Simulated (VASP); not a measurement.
The system is HfPt.

```
CELL_PARAMETERS angstrom
3.23000 0.00000 0.00000
0.00000 3.23000 0.00000
0.00000 0.00000 3.23000
ATOMIC_POSITIONS crystal
Hf 0.99358 0.99988 0.95401
Pt 0.50642 0.50012 0.54599
```

The cell isn't the ideal one: all Hf atoms moved 0.3 Å in one direction.

| Quantity | Value |
| --- | --- |
| Program | VASP 6.6.1 |
| Task | relaxation of cell and atoms |
| Functional | PBE |
| Potentials or basis | VASP PAW PBE potentials, release 64 (Hf_pv, Pt) |
| Cutoff | 600 eV |
| k mesh | 8 × 8 × 8 |
| Occupations | methfessel-paxton, width 0.2 eV |
| Spin | no spin polarisation |

At the start: pressure 26.8 GPa; volume 16.85 Å³/atom.

Question: Where does the relaxation end?

Answer: Over 16 steps the energy falls by 234.3 meV/atom and the volume is 18.44 Å³/atom (+9.4 %); space group Pm-3m (No. 221, to 0.05 Å).

The path:
```tsv
step	energy change (eV)	largest force (eV/Å)	pressure (GPa)	volume (Å³)
1	0.0000	1.8395	26.75	33.70
2	0.9150	0.2303	-26.96	49.36
3	-0.3673	0.5861	-3.57	38.32
4	-0.3711	0.6596	-1.75	37.91
5	-0.3713	0.6793	-1.25	37.81
6	-0.4113	0.5796	-0.52	37.37
7	-0.4589	0.1256	3.33	36.25
8	-0.4637	0.0881	-2.03	37.31
9	-0.4675	0.0130	0.02	36.87
10	-0.4681	0.0088	0.01	36.87
11	-0.4685	0.0016	0.01	36.88
12	-0.4685	0.0022	0.01	36.88
13	-0.4685	0.0009	-0.01	36.88
14	-0.4686	0.0020	-0.10	36.90
15	-0.4686	0.0014	0.27	36.82
16	-0.4686	0.0015	0.00	36.88
```

Final structure:
```
CELL_PARAMETERS angstrom
3.32901 -0.00002 0.00039
-0.00002 3.32903 0.00001
0.00046 0.00001 3.32752
ATOMIC_POSITIONS crystal
Hf 0.00003 0.00000 0.99995
Pt 0.49996 0.50000 0.50005
```

The PBE cell relaxation behind this (2 atoms in its input) took 13 min on one MPI rank of Intel Xeon 6975P-C (Granite Rapids). Command: `mpirun -np 1 vasp_std > vasp.out`. The host was shared with other jobs.
